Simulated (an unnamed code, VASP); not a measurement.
# InS: VASP beside the unnamed code

Aim: how closely do two programs agree when they are given the same cell, functional and k mesh? The structure shown is the end of the unnamed-code relaxation below.

Method: plane waves, with VASP 6.6.1 beside it; LDA, in the unnamed code.

## (1) Set-up

The cell holds 4 atoms: 2 In and 2 S. Its edges and angles: a = 3.810 Å, b = 3.810 Å, c = 33.659 Å, α = 90.0°, β = 90.0°, γ = 60.0°. Vacuum lies along c. The height across the vacuum is the one that the program set for its solve, not the one typed.

## (2) the unnamed code: relaxation, LDA

The unnamed code runs on its default PAW (the set named soft_2) files.

This run makes the geometry at which the two programs are then compared.

input.yaml reads:

```yaml
crystal:
  lattice:
    - [3.8894005705, -2.9e-09, 0.0]
    - [1.9447002878, 3.3683196981, 0.0]
    - [0.0, 0.0, 20.56739631]
  atoms:
    - { symbol: In, position: [0.6666666667, 0.6666666667, 0.56392366] }
    - { symbol: In, position: [0.6666666667, 0.6666666667, 0.43607634] }
    - { symbol: S, position: [0.0, 0.0, 0.6198394] }
    - { symbol: S, position: [0.3333333333, 0.3333333333, 0.3801606] }
  periodic: [true, true, false]
kpoints:
  mp_grid: { grid: [7, 7, 1] }
scf:
  occupations: { method: fermi_dirac, width: 0.05 }
hamiltonian:
  xc: lda
output:
  forces: true
  stress: true
relax:
  f_tol: 0.02
  max_steps: 50
  cell: {}
```

Started as:

```
dft run input.yaml --threads 1 --pin off --max-ram 4096MiB --backend cpu --events-out ev --progress --plain --runs-dir out
```

Numbers of over 12 decimals in the logs are rounded to 6 here.

Log:

```text
Warning: crystal.periodic: the lattice vector that does not repeat stood 0.000° off the slab's normal, 20.567 Å along it as the deck builds it. The run solves the slab on a vector along the normal, 33.659 Å long, with every atom where it was (on the deck's vector they left 15.64 Å outside them, and the widest stretch free of ions among them is 2.63 Å). A fractional position that the run reports is one of the run's ce [...]
crystal.periodic: the lattice vector that does not repeat stood 0.000° off the slab's normal, 20.567 Å along it as the deck builds it. The run solves the slab on a vector along the normal, 33.659 Å long, with every atom where it was (on the deck's vector they left 15.64 Å outside them, and the widest stretch free of ions among them is 2.63 Å). A fractional position that the run reports is one of the run's cell, which [...]
Engine: dft, aarch64-unknown-linux-gnu
Pseudopotentials: kind: paw
Pseudopotential: In, paw, valence charge 13, recommended cutoff 420 eV (normal), In.paw
Pseudopotential: S, paw, valence charge 6, recommended cutoff 420 eV (normal), S.paw
Functional definition: SPW92
  exchange = slater_x
  correlation = pw_c
Crystal: 4 atoms, lattice volume = 440.960 Å³
Basis set: ecut = 420 eV, 8729 PW (Γ)
Bands: 23, of which v1, the nominal top of the filled ones, is band 19 counted from 1 (18 counted from 0)
Symmetry: 12 space group operations
Space group: P-3m1 (ITA 164), of the structure as read, at distance tolerance 7.6e-5 Å
k-points: 8 of 49
Non-local potential: In, projectors of the file, l = 0: 2, l = 1: 2, l = 2: 2, l = 3: 2
Non-local potential: S, projectors of the file, l = 0: 2, l = 1: 2, l = 2: 2
PAW form: soft (Blöchl's): semilocal exchange-correlation on the pseudo side does not see the compensation charge
PAW frozen core: In, regenerated for the run's functional, and the local potential with it (the file was generated under x = pbe(κ = 0.804, μ = 0.219515), c = pbe(β = 0.066725))
PAW frozen core: S, regenerated for the run's functional, and the local potential with it (the file was generated under x = pbe(κ = 0.804, μ = 0.219515), c = pbe(β = 0.066725))
PAW one-centre angular grid: In, 590 points (default); XC on 64 Gauss nodes
PAW one-centre angular grid: S, 110 points (default); XC on 64 Gauss nodes
Initial density: superposition of atomic densities (neutral atoms: chi_scale 0, normalization atom), corrected by the library's trained network
Initial wavefunctions: pseudopotential atomic-orbital guess
Functional: x = slater, c = lda
SCF iter   1: F=—  HF=-12655.279899 eV  |F-HF|=—  |Δ(HF+E_count)|=         —  Δρ=4.23e-3  dr2=1.03e-1  ethr=1.77e-3  ⟨swp⟩=12.6  Hψ=1348  notcnv=0
[...]
Crystal: 4 atoms, lattice volume = 425.559 Å³
iter 1 solved again at ethr=1.36e-5 eV; its pass at ethr=3.10e-3 eV (dr2=5.18e-3 eV) is discarded
SCF iter   1: F=—  HF=-12655.322923 eV  |F-HF|=—  |Δ(HF+E_count)|=         —  Δρ=1.47e-3  dr2=5.89e-3  ethr=1.36e-5  ⟨swp⟩=3.1  Hψ=1564  notcnv=0
preconditioner: auto → Resta (q_TF=auto, 1.824 Å⁻¹)  ε∞=1.7  [insulator: Δε(μ)=1.768 eV  Ē_g=13.368 eV  σ=0.050 eV  W_gap=1.00  n_scr=18 (ndim 8)  ℏωp=11.1 eV  f_vac=0.738  D(μ)=0.00/eV (n_scr^D=0)  ε∞_Penn≈1.7  vacuum switching on, ρ_ref=1.3e-2 e/Å³]
SCF iter   2: F=—  HF=-12655.321739 eV  |F-HF|=—  |Δ(HF+E_count)|=   1.18e-3  Δρ=6.52e-4  dr2=1.62e-3  ethr=1.36e-5  ⟨swp⟩=2.6  Hψ=375  notcnv=0
SCF iter   3: F=—  HF=-12655.321517 eV  |F-HF|=—  |Δ(HF+E_count)|=   2.23e-4  Δρ=3.80e-4  dr2=6.27e-4  ethr=4.27e-6  ⟨swp⟩=3.1  Hψ=346  notcnv=0
SCF iter   4: F=—  HF=-12655.321412 eV  |F-HF|=—  |Δ(HF+E_count)|=   1.05e-4  Δρ=4.66e-5  dr2=8.25e-6  ethr=1.65e-6  ⟨swp⟩=2.5  Hψ=278  notcnv=0
SCF iter   5: F=—  HF=-12655.321410 eV  |F-HF|=—  |Δ(HF+E_count)|=   1.69e-6  Δρ=1.80e-5  dr2=9.26e-7  ethr=2.17e-8  ⟨swp⟩=3.1  Hψ=432  notcnv=0
SCF iter   6: F=-12655.321410 eV  HF=-12655.321410 eV  |F-HF|=7.12e-8  |Δ(HF+E_count)|=   1.09e-7  Δρ=5.31e-6  dr2=8.95e-8  ethr=1.05e-9  ⟨swp⟩=6.5  Hψ=944  notcnv=0
SCF 3 converged in 6 iterations: F = -12655.321410 eV  dr2 = 8.95e-8
relax step   3: F+E_penalty+E_count = -12655.32140977 eV  Δ(F+E_penalty+E_count) = -3.557e-2 eV  max|allowed force component| = 1.736e-1 eV/Å  Δτ_max = 0.0481 Å  P = -0.134 N/m  Ω = 425.559 Å³  energy of the carried Pulay correction = +5.492e-4 eV  fix = [c, alpha, beta]  reactions: c -0.000 N/m  (6 SCF iters, dr2 threshold 4.00e-7 eV, accepted)
[...]
relax step   4: F+E_penalty+E_count = -12655.32347956 eV  Δ(F+E_penalty+E_count) = -2.070e-3 eV  max|allowed force component| = 5.806e-2 eV/Å  Δτ_max = 0.0105 Å  P = -0.104 N/m  Ω = 422.615 Å³  energy of the carried Pulay correction = +6.564e-4 eV  fix = [c, alpha, beta]  reactions: c -0.000 N/m  (5 SCF iters, dr2 threshold 4.00e-7 eV, accepted)
[...]
relax step   5: F+E_penalty+E_count = -12655.32415327 eV  Δ(F+E_penalty+E_count) = -6.737e-4 eV  max|allowed force component| = 9.590e-3 eV/Å  Δτ_max = 0.0162 Å  P = +0.024 N/m  Ω = 423.201 Å³  energy of the carried Pulay correction = +6.350e-4 eV  fix = [c, alpha, beta]  reactions: c +0.000 N/m  (5 SCF iters, dr2 threshold 2.11e-7 eV, accepted)
[...]
relax step   6: F+E_penalty+E_count = -12655.32352763 eV  Δ(F+E_penalty+E_count) = +6.256e-4 eV  max|allowed force component| = 9.862e-3 eV/Å  Δτ_max = 0.0000 Å  P = +0.024 N/m  Ω = 423.201 Å³  fix = [c, alpha, beta]  reactions: c +0.000 N/m  stress off target by 2.36e-2 N/m on what of the cell is left free  SCF on the basis re-selected at this cell (its energy is not comparable with the rows above)  (6 SCF iters)
basis re-selected at this cell: Δ(F+E_penalty+E_count) = +6.256e-4 eV, ΔP = -0.000 N/m vs the last step (what re-selecting the basis moved, of the pressure what is left beyond the Pulay correction that the steps carried, after the strain that the cell walked since its last selection, with what the two solves' SCF thresholds leave and, on support functions, any second-order correction that the steps lacked; it is no m [...]
SCF converged after 6 iterations
Free energy (F): -12655.323528 eV
Harris-Foulkes:  -12655.323528 eV  (|F-HF|=6.18e-11)
Internal energy: -12655.323528 eV  (E = F + TS)
E sigma→0 (E₀):  -12655.323528 eV
Fermi energy:    -5.588132 eV
--- Per-component energies (eV) ---
  E_band       = -604.269489
  E_kinetic    = 702.190879
  E_local      = -67515.113581  (includes V_loc(G=0)·N_el)
  E_nonlocal   = 800.432747
  E_hartree    = 33202.352402
  E_xc         = -618.628704
  E_vxc        = -376.510469  (∫ρ·V_xc dr)
  E_paw        = -9169.960729  (= ΣΔE_a)
  E_vpaw       = -619.974251  (= ΣTr[D̂ρ^β])
  E_aug_tail   = 0.000055  (compensation charges beyond the density's cutoff)
  E_ewald      = 29942.527937
  E_core_change = 0.875468  (= ΣΔE_core)
  E_smearing   = -0.000000  (= −TS)
  E_closure    = -0.000000  (closes the sum)
  Σ components = -12655.323528   (vs F -12655.323528, Δ=0.00e0)
--- Forces (eV/Å), atoms counted from 1 ---
  atom   1  In    -0.00000000     0.00000000     0.00606040
  atom   2  In    -0.00000000    -0.00000000    -0.00606040
  atom   3  S     -0.00000000    -0.00000000     0.00986233
  atom   4  S      0.00000000     0.00000000    -0.00986233
  max |Σ_I F_I| component: 2.78e-17 eV/Å
--- 2D stress c σ (N/m, compression-positive) ---
        0.023596      -0.000000      -0.000000
       -0.000000       0.023596      -0.000000
       -0.000000      -0.000000       0.000000
  P = ½ c Tr σ = 0.0236 N/m
--- Relaxed structure (5 steps of the walk, 5 accepted, 1 SCFs on fresh bases) ---
  F+E_penalty+E_count = -12655.32352763 eV   max|allowed force component| = 9.862e-3 eV/Å   (the final SCF, on the basis selected at the relaxed cell)
  cell:  # Å, volume = 423.2006 Å³
    - [3.810275, -2.862793316983916e-9, 0]
    - [1.905137, 3.299795, 0]
    - [0, 0, 33.659138]
  atoms:
    - { symbol: In, position: [0.666667, 0.666667, 0.346219] }
    - { symbol: In, position: [0.666667, 0.666667, 0.264830] }
    - { symbol: S, position: [-1.7583297944354906e-17, -2.174050564542679e-17, 0.381251] }
    - { symbol: S, position: [0.333333, 0.333333, 0.229799] }
```

Wall time 26 s (1 thread of Arm Neoverse V2, shared host); peak memory 0.49 GiB.

The column dr2 measures how far the density is from self-consistency, as an energy; F and HF (Harris–Foulkes) agree once it is small.

## (3) VASP: single point, LDA

The same cell, functional (in two slightly different forms), mesh and smearing now go to VASP, with its own data sets.

Lines of VASP's logs that name or quote its potential files are left out.

INCAR reads:

```
SYSTEM = InS
PREC = Accurate
ENCUT = 400
EDIFF = 1E-06
NELM = 120
ISMEAR = -1
SIGMA = 0.05
LREAL = .FALSE.
ALGO = Normal
GGA = PW92
NBANDS = 25
LORBIT = 11
LWAVE = .FALSE.
LCHARG = .FALSE.
ISIF = 2
LDIPOL = .TRUE.
IDIPOL = 3
DIPOL = 0.5 0.5 0.306
LVHAR = .TRUE.
LASPH = .TRUE.
GGA_COMPAT = .FALSE.
EFERMI = MIDGAP
NELMDL = -8
```

POSCAR reads:

```
InS
1.0
    3.8102748825     -0.0000000029      0.0000000000
    1.9051374437      3.2997948422      0.0000000000
    0.0000000000      0.0000000000     33.6591377334
In S
2 2
Direct
    0.6666666667      0.6666666667      0.3462190593
    0.6666666667      0.6666666667      0.2648303524
    0.0000000000      0.0000000000      0.3812506049
    0.3333333334      0.3333333334      0.2297988068
```

KPOINTS reads:

```
Automatic mesh
0
Gamma
7 7 1
0 0 0
```

The projector-augmented-wave data sets are In_d and S (LDA family, release 64).

Started as:

```
mpirun -np 1 vasp_std
```

Log:

```text
[banner, memory and clock lines left out]
running    1 mpi-ranks, on    1 nodes
 distrk:  each k-point on    1 cores,    1 groups
 distr:  one band on    1 cores,    1 groups

 POSCAR found type information on POSCAR InS
 POSCAR found :  2 types and       4 ions
|                                                                             |
|               ----> ADVICE to this user running VASP <----                  |
|                                                                             |
|     You enforced a specific xc type in the INCAR file but a different       |
|     [... a line on the potential file left out ...]
|     I HOPE YOU KNOW WHAT YOU ARE DOING!                                     |
|                                                                             |

 LDA part: xc-table for (Slater(with rela. corr.)+PW92), standard interpolation
 POSCAR, INCAR and KPOINTS ok, starting setup
 FFT: planning ... GRIDC
 FFT: planning ... GRID_SOFT
 FFT: planning ... GRID
 WAVECAR not read
 entering main loop
       N       E                     dE             d eps       ncg     rms          rms(c)
DAV:   1     0.287909175552E+03    0.28791E+03   -0.13631E+04   464   0.976E+02
DAV:   2     0.160521918994E+02   -0.27186E+03   -0.26856E+03   490   0.279E+02
DAV:   3    -0.175646345612E+02   -0.33617E+02   -0.33413E+02   526   0.125E+02
DAV:   4    -0.185326820058E+02   -0.96805E+00   -0.96677E+00   512   0.268E+01
DAV:   5    -0.185751235418E+02   -0.42442E-01   -0.42434E-01   648   0.463E+00
DAV:   6    -0.185761435306E+02   -0.10200E-02   -0.10200E-02   616   0.646E-01
DAV:   7    -0.185761719971E+02   -0.28467E-04   -0.28467E-04   648   0.104E-01
DAV:   8    -0.185761728294E+02   -0.83225E-06   -0.83197E-06   568   0.182E-02    0.992E+00
DAV:   9    -0.177938004352E+02    0.78237E+00   -0.17717E+00   549   0.208E+01    0.660E+00
DAV:  10    -0.177570195567E+02    0.36781E-01   -0.74437E-01   579   0.609E+00    0.134E+00
DAV:  11    -0.177423548673E+02    0.14665E-01   -0.99463E-02   603   0.360E+00    0.133E+00
DAV:  12    -0.177422563292E+02    0.98538E-04   -0.87944E-03   493   0.485E-01    0.716E-01
DAV:  13    -0.177420039227E+02    0.25241E-03   -0.17004E-03   629   0.471E-01    0.357E-01
DAV:  14    -0.177419927842E+02    0.11139E-04   -0.64639E-04   646   0.226E-01    0.859E-02
DAV:  15    -0.177420227498E+02   -0.29966E-04   -0.68785E-05   535   0.526E-02    0.485E-02
DAV:  16    -0.177420882427E+02   -0.65493E-04   -0.30237E-05   628   0.365E-02    0.230E-02
DAV:  17    -0.177421209515E+02   -0.32709E-04   -0.39912E-06   503   0.189E-02    0.191E-02
DAV:  18    -0.177421727718E+02   -0.51820E-04   -0.52601E-06   408   0.137E-02    0.794E-03
DAV:  19    -0.177422160183E+02   -0.43246E-04   -0.23830E-06   427   0.715E-03    0.428E-03
DAV:  20    -0.177422356687E+02   -0.19650E-04   -0.67926E-07   366   0.500E-03    0.601E-03
DAV:  21    -0.177422562220E+02   -0.20553E-04   -0.21101E-06   383   0.392E-03    0.498E-03
DAV:  22    -0.177422586821E+02   -0.24601E-05   -0.98238E-08   407   0.175E-03    0.383E-03
DAV:  23    -0.177422645446E+02   -0.58624E-05   -0.20005E-07   336   0.201E-03    0.150E-03
DAV:  24    -0.177422651889E+02   -0.64431E-06   -0.24161E-08   359   0.101E-03
   1 F= -.17742265E+02 E0= -.17742265E+02  d E =-.202931E-08
```

Hardware: 1 MPI rank of Intel Xeon Platinum 8375C at 2.90GHz (Ice Lake), shared host.

OUTCAR, selected parts (step 3):

```text
ion  position               nearest neighbor table
   1  0.667  0.667  0.346-   3 2.50   3 2.50   3 2.50   2 2.74
   2  0.667  0.667  0.265-   4 2.50   4 2.50   4 2.50   1 2.74
   3  0.000  0.000  0.381-   1 2.50   1 2.50   1 2.50
   4  0.333  0.333  0.230-   2 2.50   2 2.50   2 2.50

  LATTYP: Found a hexagonal cell.
 ALAT       =     3.8102748825
 C/A-ratio  =     8.8337820162

 Subroutine GETGRP returns: Found 12 space group operations
 (whereof  6 operations were pure point group operations)

The static configuration has the point symmetry C_3v.
 The point group associated with its full space group is D_3d.

 Found      8 irreducible k-points:

   k-points           NKPTS =      8   k-points in BZ     NKDIM =      8   number of bands    NBANDS=     25

   dimension x,y,z NGX =    28 NGY =   28 NGZ =  224
   dimension x,y,z NGXF=    56 NGYF=   56 NGZF=  448

   ENCUT  =  400.0 eV  29.40 Ry    5.42 a.u.   6.21  6.21 54.89*2*pi/ulx,y,z

   NELECT =      38.0000    total number of electrons

 k-points in reciprocal lattice and weights: Automatic mesh
   0.00000000  0.00000000  0.00000000       0.020
   0.14285714  0.00000000  0.00000000       0.122
   0.28571429 -0.00000000  0.00000000       0.122
   0.42857143  0.00000000  0.00000000       0.122
   0.28571429  0.14285714  0.00000000       0.122
   0.42857143  0.14285714  0.00000000       0.245
  -0.42857143  0.14285714  0.00000000       0.122
  -0.42857143  0.28571429  0.00000000       0.122

 dipolmoment           0.000000      0.000000     -0.000001 electrons x Angstroem

 average (electrostatic) potential at core
       1-103.7575       2-103.7575       3 -95.0408       4 -95.0408

 E-fermi :  -3.0195

 k-point     1 :       0.0000    0.0000    0.0000
  band No.  band energies     occupation
    ...
     15      -4.7080      2.00000
     16      -4.7080      2.00000
     17      -4.6421      2.00000
     18      -4.6421      2.00000
     19      -4.1165      2.00000
     20      -2.1463      0.00000
     21      -0.7163      0.00000
     22       1.6225      0.00000
     23       1.6225      0.00000
     24       2.0623      0.00000
    ...

 k-point     2 :       0.1429    0.0000    0.0000
  band No.  band energies     occupation
    ...
     15      -5.6673      2.00000
     16      -5.5313      2.00000
     17      -4.9524      2.00000
     18      -4.8557      2.00000
     19      -4.0250      2.00000
     20      -1.3766      0.00000
     21       0.1379      0.00000
     22       0.5544      0.00000
     23       1.8030      0.00000
     24       1.9869      0.00000
    ...

 k-point     3 :       0.2857   -0.0000    0.0000
  band No.  band energies     occupation
    ...
     15      -6.7752      2.00000
     16      -6.0268      2.00000
     17      -5.4326      2.00000
     18      -5.2832      2.00000
     19      -4.1120      2.00000
     20      -1.1471      0.00000
     21      -0.5621      0.00000
     22       0.1296      0.00000
     23       1.9252      0.00000
     24       2.3566      0.00000
    ...

  Total       -0.0290520     -0.0290520      0.0730077      0.0000000      0.0000000      0.0000000
  in kB       -0.1099867     -0.1099867      0.2763968      0.0000000      0.0000000      0.0000000
  external PRESSURE =       0.0188078 kB  Pullay stress =       0.0000000 kB

  energy-cutoff  :      400.00
  volume of cell :      423.20
      direct lattice vectors                 reciprocal lattice vectors
     3.810274882 -0.000000003  0.000000000     0.262448256 -0.151524572  0.000000000
     1.905137444  3.299794842  0.000000000     0.000000000  0.303049143  0.000000000
     0.000000000  0.000000000 33.659137733     0.000000000  0.000000000  0.029709614

 POSITION                                       TOTAL-FORCE (eV/Angst)
 -----------------------------------------------------------------------------------
      3.81027      2.19986     11.65344         0.000000      0.000000      0.017531
      3.81027      2.19986      8.91396         0.000000      0.000000     -0.017531
      0.00000      0.00000     12.83257         0.000000      0.000000      0.013471
      1.90514      1.09993      7.73483        -0.000000     -0.000000     -0.013471
 -----------------------------------------------------------------------------------
    total drift:                               -0.000000     -0.000000      0.000073

  FREE ENERGIE OF THE ION-ELECTRON SYSTEM (eV)
  ---------------------------------------------------
  free  energy   TOTEN  =       -17.7422651889 eV

  energy  without entropy=      -17.7422651869  energy(sigma->0) =      -17.74226519

 vacuum level on the upper side and lower side of the slab         2.544         2.544

 total charge
# of ion       s       p       d       tot
------------------------------------------
    1        0.858   0.735   9.901  11.494
    2        0.858   0.735   9.901  11.494
    3        1.350   2.350   0.000   3.701
    4        1.350   2.350   0.000   3.701
--------------------------------------------------
tot          4.417   6.171  19.802  30.390

[... 3 further parts left out ...]
```

## (4) Differences

Known differences besides the potentials themselves: the unnamed code cuts the interaction across the vacuum, VASP repeats the sheet with a dipole correction (LDIPOL); the cutoff is 420 eV in the unnamed code and 400 eV in VASP; VASP's log shows a relativistic correction to its local exchange, the unnamed code's none. Total energies have different zeros and are not compared.

Both answers:

| quantity | unnamed code | VASP | difference |
| --- | --- | --- | --- |
| gap on the k mesh (eV) | 1.850 | 1.879 | -0.028 |

The largest component of a force difference here is 11 meV/Å. A gap on the mesh is an upper bound, since the band edges may lie between its points. Where the cell holds vacuum, a pressure given here is an average over it and none of the material.

## (5) What came out

| Item | Value |
| --- | --- |
| difference in gap on the k mesh (single point, LDA) | -0.028 eV |

In words: The difference in gap on the k mesh is -0.028 eV (single point, LDA), within the 0.08 eV picked in this series as the mark of a large difference. How closely two codes agree says nothing of how well the functional describes the real material.

[Lines on the potential files, build, host, timing and source positions are cut from VASP's logs without a mark.]

[Logs are printed without paths, hosts, clocks, repeated set-up lines and the standing remarks that a program may print on its own settings, such as how far it seeks lower states.]

[Hosts, paths, dates, database ids (printed as entryN), source tags and the programs' standing remarks are cut or masked in the printed files.]

[VASP runs that did not converge can be left out without a line of their own.]
